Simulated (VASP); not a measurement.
A run of VASP 6.6.1:

File INCAR:

```
PREC = Accurate
ENCUT = 500
EDIFF = 1E-6
ISMEAR = 0
SIGMA = 0.02
LREAL = False
LASPH = True
NELM = 80
ALGO = Fast
ISIF = 2
LWAVE = False
LCHARG = False
GGA = RP
```

Contents of KPOINTS:

```
Automatic mesh
0
Gamma
  5 4 8
```

POSCAR

```
Sb2Os
5.9381
    1.000000000000      0.000000000000      0.000000000000
    0.000000000000      1.127650258500      0.000000000000
    0.000000000000      0.000000000000      0.539633889628
Os Sb
2 4
Direct
    0.5000000000      0.5000000000      0.5000000000
    0.0000000000      0.0000000000      0.0000000000
    0.3195500000      0.8588900000      0.5000000000
    0.6804500000      0.1411100000      0.5000000000
    0.8195500000      0.6411100000      0.0000000000
    0.1804500000      0.3588900000      0.0000000000
```

Potentials or basis: VASP PAW PBE potentials, release 64 (Os, Sb).

The run is started by

```bash
$ cat potpaw_PBE.64/Os/POTCAR potpaw_PBE.64/Sb/POTCAR > POTCAR
$ mpirun -np 1 vasp_std > vasp.out
```

Hardware: 1 thread of Intel(R) Xeon(R) Platinum 8259CL CPU @ 2.50GHz (Skylake/Cascade Lake), with other jobs on the host.

Q: Estimate the wall time of this run.

A: It took 100 s on 1 thread of Intel(R) Xeon(R) Platinum 8259CL CPU @ 2.50GHz (Skylake/Cascade Lake), on a shared host, peak memory 0.3 GiB. Counts: scf iterations 16, k points 45.
